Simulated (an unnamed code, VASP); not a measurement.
# BN in two plane-wave programs

Wanted: the spread between two codes on one cell, functional and k mesh. The structure shown is the end of the unnamed-code relaxation below.

Calculated with the unnamed code; plane waves, with VASP 6.6.1 beside it; r2SCAN.

## 1. The starting structure

It takes space group Fmm2 (No. 42, orthorhombic). Conventional cell: a = 2.495 Å, b = 6.367 Å, c = 4.313 Å, α = 90.00°, β = 90.00°, γ = 90.00°. Nearest to B lie 3 N at 1.44 Å. Nearest to N lie 3 B at 1.44 Å. Farther neighbours and most contacts between anions are not listed.

## 2. The unnamed code: relaxation, r2SCAN

The unnamed code runs on its PAW soft_1 files.

This run makes the geometry at which the two programs are then compared.

Input file input.yaml:

```yaml
crystal:
  lattice:
    - [0.0, 3.3711373093, 2.0968182995]
    - [1.2117327086, 0.0, 2.0968182995]
    - [1.2117327086, 3.3711373093, 0.0]
  atoms:
    - { symbol: B, position: [7.59567e-05, 7.59567e-05, 0.9999240433] }
    - { symbol: "N", position: [0.6666240433, 0.6666240433, 0.3333759567] }
kpoints:
  mp_grid: { grid: [8, 8, 8] }
hamiltonian:
  xc: r2scan
  pseudopotentials: { kind: paw, paw: { folder: soft_1 } }
scf:
  occupations: { method: gaussian, width: 0.02 }
output:
  forces: true
  stress: true
  eigenvalues: true
basis:
  ecutwfc: 600.0
relax:
  adjacent_minimum: "off"
  f_tol: 0.001
  max_steps: 60
  cell: { stress_tol: 0.02, fix: [volume] }
```

Command:

```bash
$ dft run input.yaml --threads 4 --pin off --max-ram 9216MiB --backend cpu --events-out ev --progress --plain --runs-dir out
```

Numbers of over 12 decimals in the logs are rounded to 6 here.

Log:

```text
Engine: dft, aarch64-unknown-linux-gnu
Pseudopotentials: kind: paw
Pseudopotential: B, paw, valence charge 3, recommended cutoff 500 eV (meta_gga), soft_1/B.paw
Pseudopotential: N, paw, valence charge 5, recommended cutoff 500 eV (meta_gga), soft_1/N.paw
Functional definition: r2SCAN
  parameter k0 = 0.174
  parameter k1 = 0.065
  parameter a1 = 4.9479
  exchange = r2scan_x(k0 = k0, k1 = k1, a1 = a1)
  correlation = r2scan_c
Crystal: 2 atoms, lattice volume = 17.131 Å³
Basis set: ecut = 600 eV, 561 PW (Γ), exchange–correlation on 128×80×120 points (64 copies of the dense FFT grid, shifted against one another)
Bands: 8, of which v1, the nominal top of the filled ones, is band 4 counted from 1 (3 counted from 0)
Symmetry: 4 space group operations
Space group: Fmm2 (ITA 42), of the structure as read, at distance tolerance 2.6e-5 Å
k-points: 95 of 512 (time reversal used)
Non-local potential: B, projectors of the file, l = 0: 2, l = 1: 2, l = 2: 1
Non-local potential: N, projectors of the file, l = 0: 2, l = 1: 2, l = 2: 1
PAW form: soft (Blöchl's): semilocal exchange-correlation on the pseudo side does not see the compensation charge
PAW frozen core: B, regenerated for the run's functional (the file was generated under x = pbe(κ = 0.804, μ = 0.219515), c = pbe(β = 0.066725))
PAW frozen core: N, regenerated for the run's functional (the file was generated under x = pbe(κ = 0.804, μ = 0.219515), c = pbe(β = 0.066725))
PAW one-centre angular grid: B, 302 points (default); XC on 223 of its mesh's 2233 points in the sphere
PAW one-centre angular grid: N, 302 points (default); XC on 160 Gauss nodes
Initial density: superposition of atomic densities (chi_scale 0.1, normalization cell, long waves kept (reshape's long-wave potential 0.01 eV rms))
Initial wavefunctions: pseudopotential atomic-orbital guess
Functional: x = r2scan, c = r2scan; τ floored in thin density (d = 2e-4 eV/Å³)
SCF iter   1: F=—  HF=-545.271899 eV  |F-HF|=—  |Δ(HF+E_count)|=         —  Δρ=1.61e-1  dr2=4.30e0  dr2_τ=7.98e-1  ethr=3.10e-3  ⟨swp⟩=4.9  Hψ=5418  notcnv=0
preconditioner: auto → none  [insulator: Δε(μ)=5.991 eV  Ē_g=22.103 eV  σ=0.020 eV  W_gap=1.00  n_scr=2 (ndim 8)  ℏωp=25.4 eV  f_vac=0.000  D(μ)=0.00/eV (n_scr^D=0)  ε∞_Penn≈2.3]
SCF iter   2: F=—  HF=-544.017876 eV  |F-HF|=—  |Δ(HF+E_count)|=    1.25e0  Δρ=6.55e-2  dr2=3.46e-1  dr2_τ=1.26e-1  ethr=3.10e-3  ⟨swp⟩=3.0  Hψ=2580  notcnv=0
SCF iter   3: F=—  HF=-543.992862 eV  |F-HF|=—  |Δ(HF+E_count)|=   2.50e-2  Δρ=2.42e-2  dr2=4.94e-2  dr2_τ=5.63e-3  ethr=3.10e-3  ⟨swp⟩=2.3  Hψ=1648  notcnv=0
SCF iter   4: F=—  HF=-543.998284 eV  |F-HF|=—  |Δ(HF+E_count)|=   5.42e-3  Δρ=3.77e-3  dr2=1.06e-3  dr2_τ=1.36e-4  ethr=6.17e-4  ⟨swp⟩=2.7  Hψ=1741  notcnv=0
SCF iter   5: F=—  HF=-543.999033 eV  |F-HF|=—  |Δ(HF+E_count)|=   7.49e-4  Δρ=3.83e-4  dr2=1.99e-5  dr2_τ=4.65e-7  ethr=1.33e-5  ⟨swp⟩=2.5  Hψ=1580  notcnv=0
SCF iter   6: F=—  HF=-543.999037 eV  |F-HF|=—  |Δ(HF+E_count)|=   4.72e-6  Δρ=7.36e-5  dr2=5.40e-7  dr2_τ=2.89e-8  ethr=2.49e-7  ⟨swp⟩=2.7  Hψ=1141  notcnv=0
SCF iter   7: F=-543.999038 eV  HF=-543.999038 eV  |F-HF|=3.79e-10  |Δ(HF+E_count)|=   4.17e-7  Δρ=3.26e-6  dr2=8.33e-10  dr2_τ=1.63e-10  ethr=1.25e-9  ⟨swp⟩=6.0  Hψ=4299  notcnv=0
SCF 1 converged in 7 iterations: F = -543.999038 eV  dr2 = 8.33e-10
  greatest PAW one-centre occupation: 0.823 electrons in one spin orbital (limit 2), on the N atom at site 1 (counted from 0), in its partial waves of l = 0
relax step   1: F+E_penalty+E_count = -543.99903773 eV  Δ(F+E_penalty+E_count) = +0.000e0 eV  max|allowed force component| = 2.887e-3 eV/Å  Δτ_max = 0.0000 Å  P = +26.554 GPa  Ω = 17.131 Å³  fix = [volume]  reactions: volume +26.554 GPa  (7 SCF iters, dr2 threshold 1.00e-7 eV, accepted)
[...]
relax step   4: F+E_penalty+E_count = -544.11580971 eV  Δ(F+E_penalty+E_count) = -3.240e-6 eV  max|allowed force component| = 4.448e-3 eV/Å  Δτ_max = 0.0002 Å  P = +3.215 GPa  Ω = 17.131 Å³  energy of the carried Pulay correction = -1.221e-18 eV  fix = [volume]  reactions: volume +3.215 GPa  (3 SCF iters, dr2 threshold 2.70e-8 eV, accepted)
[...]
relax step   5: F+E_penalty+E_count = -544.11581002 eV  Δ(F+E_penalty+E_count) = -3.038e-7 eV  max|allowed force component| = 3.823e-4 eV/Å  Δτ_max = 0.0000 Å  P = +3.200 GPa  Ω = 17.131 Å³  fix = [volume]  reactions: volume +3.200 GPa  (3 SCF iters, dr2 threshold 3.18e-9 eV, accepted)
[...]
relax step   6: F+E_penalty+E_count = -544.11594170 eV  Δ(F+E_penalty+E_count) = -1.317e-4 eV  max|allowed force component| = 3.619e-4 eV/Å  Δτ_max = 0.0000 Å  P = +3.195 GPa  Ω = 17.131 Å³  fix = [volume]  reactions: volume +3.195 GPa  stress off target by 2.43e-2 GPa on what of the cell is left free  SCF on the basis re-selected at this cell (its energy is not comparable with the rows above)  (5 SCF iters)
[...]
relax step   7: F+E_penalty+E_count = -544.11594173 eV  Δ(F+E_penalty+E_count) = -3.636e-8 eV  max|allowed force component| = 9.917e-6 eV/Å  Δτ_max = 0.0000 Å  P = +3.174 GPa  Ω = 17.131 Å³  energy of the carried Pulay correction = -7.759e-8 eV  fix = [volume]  reactions: volume +3.174 GPa  (3 SCF iters, dr2 threshold 1.47e-9 eV, accepted)
[...]
relax step   8: F+E_penalty+E_count = -544.11594173 eV  Δ(F+E_penalty+E_count) = -6.480e-11 eV  max|allowed force component| = 5.525e-6 eV/Å  Δτ_max = 0.0000 Å  P = +3.174 GPa  Ω = 17.131 Å³  fix = [volume]  reactions: volume +3.174 GPa  stress off target by 1.24e-4 GPa on what of the cell is left free  SCF on the basis re-selected at this cell (its energy is not comparable with the rows above)  (3 SCF iters)
basis re-selected at this cell: Δ(F+E_penalty+E_count) = -6.480e-11 eV, ΔP = -0.000 GPa vs the last step (what re-selecting the basis moved, of the pressure what is left beyond the Pulay correction that the steps carried, after the strain that the cell walked since its last selection, with what the two solves' SCF thresholds leave and, on support functions, any second-order correction that the steps lacked; it is no  [...]
SCF converged after 3 iterations
Free energy (F): -544.115942 eV
Harris-Foulkes:  -544.115942 eV  (|F-HF|=1.59e-12)
Internal energy: -544.115942 eV  (E = F + TS)
E sigma→0 (E₀):  -544.115942 eV
Fermi energy:    7.221423 eV
--- Per-component energies (eV) ---
  E_band       = -19.909767
  E_kinetic    = 182.408063
  E_local      = -309.917033  (includes V_loc(G=0)·N_el)
  E_nonlocal   = 42.561742
  E_hartree    = 103.968540
  E_xc         = -90.873068
  E_vxc        = -125.313753  (∫ρ·V_xc dr)
  E_paw        = -210.265358  (= ΣΔE_a)
  E_vpaw       = -24.697794  (= ΣTr[D̂ρ^β])
  E_aug_tail   = 0.000026  (compensation charges beyond the density's cutoff)
  E_vtau       = 7.111898  (kinetic-family band-sum trace: ∫τ·v_τ [+ j·A + Jᵃ·Aᵃ] dr)
  E_ewald      = -261.950846
  E_core_change = -0.048007  (= ΣΔE_core)
  E_smearing   = -0.000000  (= −TS)
  E_closure    = -0.000000  (closes the sum)
  Σ components = -544.115942   (vs F -544.115942, Δ=0.00e0)
--- Forces (eV/Å), atoms counted from 1 ---
  atom   1  B      0.00000000     0.00000000    -0.00000459
  atom   2  N      0.00000000     0.00000000     0.00000646
  max |Σ_I F_I| component: 1.87e-6 eV/Å
--- Stress (GPa, compression-positive) ---
        3.173930       0.000000       0.000000
        0.000000       3.173728       0.000000
        0.000000       0.000000       3.173898
  P = ⅓ Tr σ = 3.1739 GPa (31.739 kbar)
--- Band table (eV; the first three rows and the last of 95) ---
  k-point 0: bands = ["-13.9216", "0.9848", "3.7009", "3.7079", "10.9591", "17.5163", "17.6629", "19.6445"]
  k-point 1: bands = ["-13.5873", "1.2408", "2.4474", "3.1306", "11.7166", "17.4763", "18.3649", "18.9325"]
  k-point 2: bands = ["-12.6369", "-0.2778", "1.9953", "2.0549", "13.2564", "15.6560", "17.3611", "22.3268"]
  k-point 94: bands = ["-10.6051", "-4.4593", "0.7599", "4.9399", "12.1534", "15.3428", "18.4059", "20.3648"]
--- Relaxed structure (6 steps of the walk, 6 accepted, 2 SCFs on fresh bases) ---
  F+E_penalty+E_count = -544.11594173 eV   max|allowed force component| = 5.525e-6 eV/Å   (the final SCF, on the basis selected at the relaxed cell)
  cell:  # Å, volume = 17.1307 Å³
    - [0.0, 3.183595, 2.156408]
    - [1.247658, 0.0, 2.156408]
    - [1.247658, 3.183595, 0.0]
  atoms:
    - { symbol: B, position: [0.000149266, 0.000149266, 0.999851] }
    - { symbol: N, position: [0.666551, 0.666551, 0.333449] }
```

Elapsed: 15 s, on 4 threads of Arm Neoverse V1, shared host; peak memory 0.4 GiB.

The column dr2 measures how far the density is from self-consistency, as an energy; F and HF (Harris–Foulkes) agree once it is small.

## 3. VASP: single point, r2SCAN

The same cell, functional, mesh and smearing now go to VASP, with its own data sets.

Lines of VASP's logs that name or quote its potential files are left out.

Input file INCAR:

```
SYSTEM = BN
PREC = Accurate
ENCUT = 660
EDIFF = 1E-06
NELM = 120
ISMEAR = 0
SIGMA = 0.02
LREAL = .FALSE.
ALGO = Normal
METAGGA = R2SCAN
LASPH = .TRUE.
NBANDS = 10
LORBIT = 11
LWAVE = .FALSE.
LCHARG = .FALSE.
ISIF = 2
GGA_COMPAT = .FALSE.
EFERMI = MIDGAP
LMIXTAU = .TRUE.
```

Input file POSCAR:

```
BN
1.0
    0.0000000000      3.1835945392      2.1564077760
    1.2476576419      0.0000000000      2.1564077760
    1.2476576419      3.1835945392      0.0000000000
B N
1 1
Direct
    0.0001492659      0.0001492659      0.9998507341
    0.6665507341      0.6665507341      0.3334492659
```

Input file KPOINTS:

```
Automatic mesh
0
Gamma
8 8 8
0 0 0
```

The projector-augmented-wave data sets are B and N (PBE family, release 64).

Command:

```bash
$ mpirun -np 1 vasp_std
```

Log:

```text
[banner, memory and clock lines left out]
running    1 mpi-ranks, on    1 nodes
 distrk:  each k-point on    1 cores,    1 groups
 distr:  one band on    1 cores,    1 groups

 POSCAR found type information on POSCAR B N
 POSCAR found :  2 types and       2 ions
|                                                                             |
|               ----> ADVICE to this user running VASP <----                  |
|                                                                             |
|     You enforced a specific xc type in the INCAR file but a different       |
|     [... a line on the potential file left out ...]
|     I HOPE YOU KNOW WHAT YOU ARE DOING!                                     |
|                                                                             |

 LDA part: xc-table for (None), standard interpolation
 POSCAR, INCAR and KPOINTS ok, starting setup
 FFT: planning ... GRIDC
 FFT: planning ... GRID_SOFT
 FFT: planning ... GRID
 WAVECAR not read
 entering main loop
       N       E                     dE             d eps       ncg     rms          rms(c)
DAV:   1     0.160281930956E+02    0.16028E+02   -0.54906E+03  1908   0.935E+02
DAV:   2    -0.223152142995E+02   -0.38343E+02   -0.36197E+02  2260   0.211E+02
DAV:   3    -0.233165314157E+02   -0.10013E+01   -0.99973E+00  2368   0.318E+01
DAV:   4    -0.233193968912E+02   -0.28655E-02   -0.28653E-02  2296   0.170E+00
DAV:   5    -0.233194054624E+02   -0.85712E-05   -0.85712E-05  2256   0.839E-02    0.782E+00
DAV:   6    -0.191637394519E+02    0.41557E+01   -0.34808E+00  2308   0.128E+01    0.423E+00
DAV:   7    -0.194517953638E+02   -0.28806E+00   -0.81112E-01  2234   0.690E+00    0.194E+00
DAV:   8    -0.194191856637E+02    0.32610E-01   -0.28574E-01  1968   0.510E+00    0.143E+00
DAV:   9    -0.192811666205E+02    0.13802E+00   -0.11971E-01  1924   0.437E+00    0.407E-01
DAV:  10    -0.192928752372E+02   -0.11709E-01   -0.50470E-02  2044   0.178E+00    0.212E-01
DAV:  11    -0.192738401068E+02    0.19035E-01   -0.97545E-03  1900   0.120E+00    0.559E-02
DAV:  12    -0.192817206448E+02   -0.78805E-02   -0.34786E-03  1904   0.654E-01    0.431E-02
DAV:  13    -0.192827363510E+02   -0.10157E-02   -0.31760E-04  2100   0.187E-01    0.218E-02
DAV:  14    -0.192828105663E+02   -0.74215E-04   -0.49991E-05  2090   0.731E-02    0.501E-03
DAV:  15    -0.192828063226E+02    0.42437E-05   -0.90425E-06  1994   0.361E-02    0.275E-03
DAV:  16    -0.192828109570E+02   -0.46344E-05   -0.68087E-06  1968   0.226E-02    0.414E-03
DAV:  17    -0.192828114660E+02   -0.50905E-06   -0.19005E-06  2004   0.127E-02
   1 F= -.19282811E+02 E0= -.19282811E+02  d E =0.000000E+00
```

From OUTCAR (step 3):

```text
ion  position               nearest neighbor table
   1  0.000  0.000  1.000-   2 1.44   2 1.44   2 1.44
   2  0.667  0.667  0.333-   1 1.44   1 1.44   1 1.44

  LATTYP: Found a face centered orthorhombic cell.
 ALAT       =     2.4953152838
 B/A-ratio  =     1.7283649806
 C/A-ratio  =     2.5516571472

 Subroutine GETGRP returns: Found  4 space group operations
 (whereof  4 operations were pure point group operations)

The static configuration has the point symmetry C_2v.

 Found     95 irreducible k-points:

   k-points           NKPTS =     95   k-points in BZ     NKDIM =     95   number of bands    NBANDS=     10

   dimension x,y,z NGX =    32 NGY =   24 NGZ =   30
   dimension x,y,z NGXF=    64 NGYF=   48 NGZF=   60

   ENCUT  =  660.0 eV  48.51 Ry    6.96 a.u.   8.05  5.22  7.16*2*pi/ulx,y,z

   NELECT =       8.0000    total number of electrons

 k-points in reciprocal lattice and weights: Automatic mesh
   0.00000000  0.00000000  0.00000000       0.002
   0.12500000  0.00000000 -0.00000000       0.016
   0.25000000  0.00000000 -0.00000000       0.016
   0.37500000  0.00000000 -0.00000000       0.016
   0.50000000  0.00000000 -0.00000000       0.008
   0.12500000  0.12500000  0.00000000       0.004
   0.25000000  0.12500000 -0.00000000       0.016
   0.37500000  0.12500000 -0.00000000       0.016
   0.50000000  0.12500000 -0.00000000       0.016
[...]
-0.12500000  0.37500000  0.50000000       0.004
   0.00000000  0.50000000  0.50000000       0.002

 average (electrostatic) potential at core
       1 -30.0723       2 -67.4081

 E-fermi :   4.6540

 k-point     1 :       0.0000    0.0000    0.0000
  band No.  band energies     occupation
      1     -16.5070      2.00000
      2      -1.5795      2.00000
      3       1.1117      2.00000
      4       1.1188      2.00000
      5       8.3809      0.00000
      6      14.8622      0.00000
      7      15.0072      0.00000
      8      17.1408      0.00000
      9      18.5592      0.00000
    ...

 k-point     2 :       0.1250    0.0000   -0.0000
  band No.  band energies     occupation
      1     -16.1724      2.00000
      2      -1.3248      2.00000
      3      -0.1399      2.00000
      4       0.5393      2.00000
      5       9.1363      0.00000
      6      14.8373      0.00000
      7      15.8540      0.00000
      8      16.2837      0.00000
      9      19.5802      0.00000
    ...

 k-point     3 :       0.2500    0.0000   -0.0000
  band No.  band energies     occupation
      1     -15.2209      2.00000
      2      -2.8643      2.00000
      3      -0.5970      2.00000
      4      -0.5151      2.00000
      5      10.6787      0.00000
      6      13.1308      0.00000
      7      14.7496      0.00000
      8      19.6850      0.00000
      9      21.6630      0.00000
    ...

  Total        0.4668947      0.3237946      0.4652373      0.0000000      0.0000000      0.0000000
  in kB       43.6672108     30.2835055     43.5122026      0.0000000      0.0000000      0.0000000
  external PRESSURE =      39.1543063 kB  Pullay stress =       0.0000000 kB

  energy-cutoff  :      660.00
  volume of cell :       17.13
      direct lattice vectors                 reciprocal lattice vectors
     0.000000000  3.183594539  2.156407776    -0.400750962  0.157055176  0.231867092
     1.247657642  0.000000000  2.156407776     0.400750962 -0.157055176  0.231867092
     1.247657642  3.183594539  0.000000000     0.400750962  0.157055176 -0.231867092

 POSITION                                       TOTAL-FORCE (eV/Angst)
 -----------------------------------------------------------------------------------
      1.24766      3.18359      0.00064         0.000000      0.000000      0.000895
      1.24766      3.18359      2.87471         0.000000      0.000000     -0.000895
 -----------------------------------------------------------------------------------
    total drift:                               -0.000013      0.000011      0.000040

  FREE ENERGIE OF THE ION-ELECTRON SYSTEM (eV)
  ---------------------------------------------------
  free  energy   TOTEN  =       -19.2828114660 eV

  energy  without entropy=      -19.2828114660  energy(sigma->0) =      -19.28281147

 total charge
# of ion       s       p       d       tot
------------------------------------------
    1        0.751   1.422   0.000   2.173
    2        1.237   2.829   0.000   4.066
--------------------------------------------------
tot          1.988   4.251   0.000   6.239

[... 3 further parts left out ...]
```

The run ends at a pressure of 3.92 GPa, with forces up to 8.9e-4 eV/Å.

## 4. Differences

Known differences besides the potentials themselves: VASP keeps PBE cores, the unnamed code makes them for the functional; the cutoff is 600 eV in the unnamed code and 660 eV in VASP; the unnamed code's pressure holds a Pulay correction, VASP's none. Total energies have different zeros and are not compared.

The two programs side by side:

```
              quantity  unnamed  VASP  difference
        pressure (GPa)    3.17   3.92       -0.74
gap on the k mesh (eV)   3.742  3.769      -0.027
```

A gap on the mesh is an upper bound, since the band edges may lie between its points.

## 5. Results

| Quantity | Value |
| --- | --- |
| difference in gap on the k mesh (single point, r2SCAN) | -0.027 eV |
| difference in pressure (single point, r2SCAN) | -0.74 GPa |

The difference in pressure is -0.74 GPa (single point, r2SCAN), within the 1 GPa picked in this series as the mark of a large difference. How closely two codes agree says nothing of how well the functional describes the real material.

[Lines on the potential files, build, host, timing and source positions are cut from VASP's logs without a mark.]

[Logs are printed without paths, hosts, clocks, repeated set-up lines and the standing remarks that a program may print on its own settings, such as how far it seeks lower states.]

[Hosts, paths, dates, database ids (printed as entryN), source tags and the programs' standing remarks are cut or masked in the printed files.]

[VASP runs that did not converge can be left out without a line of their own.]
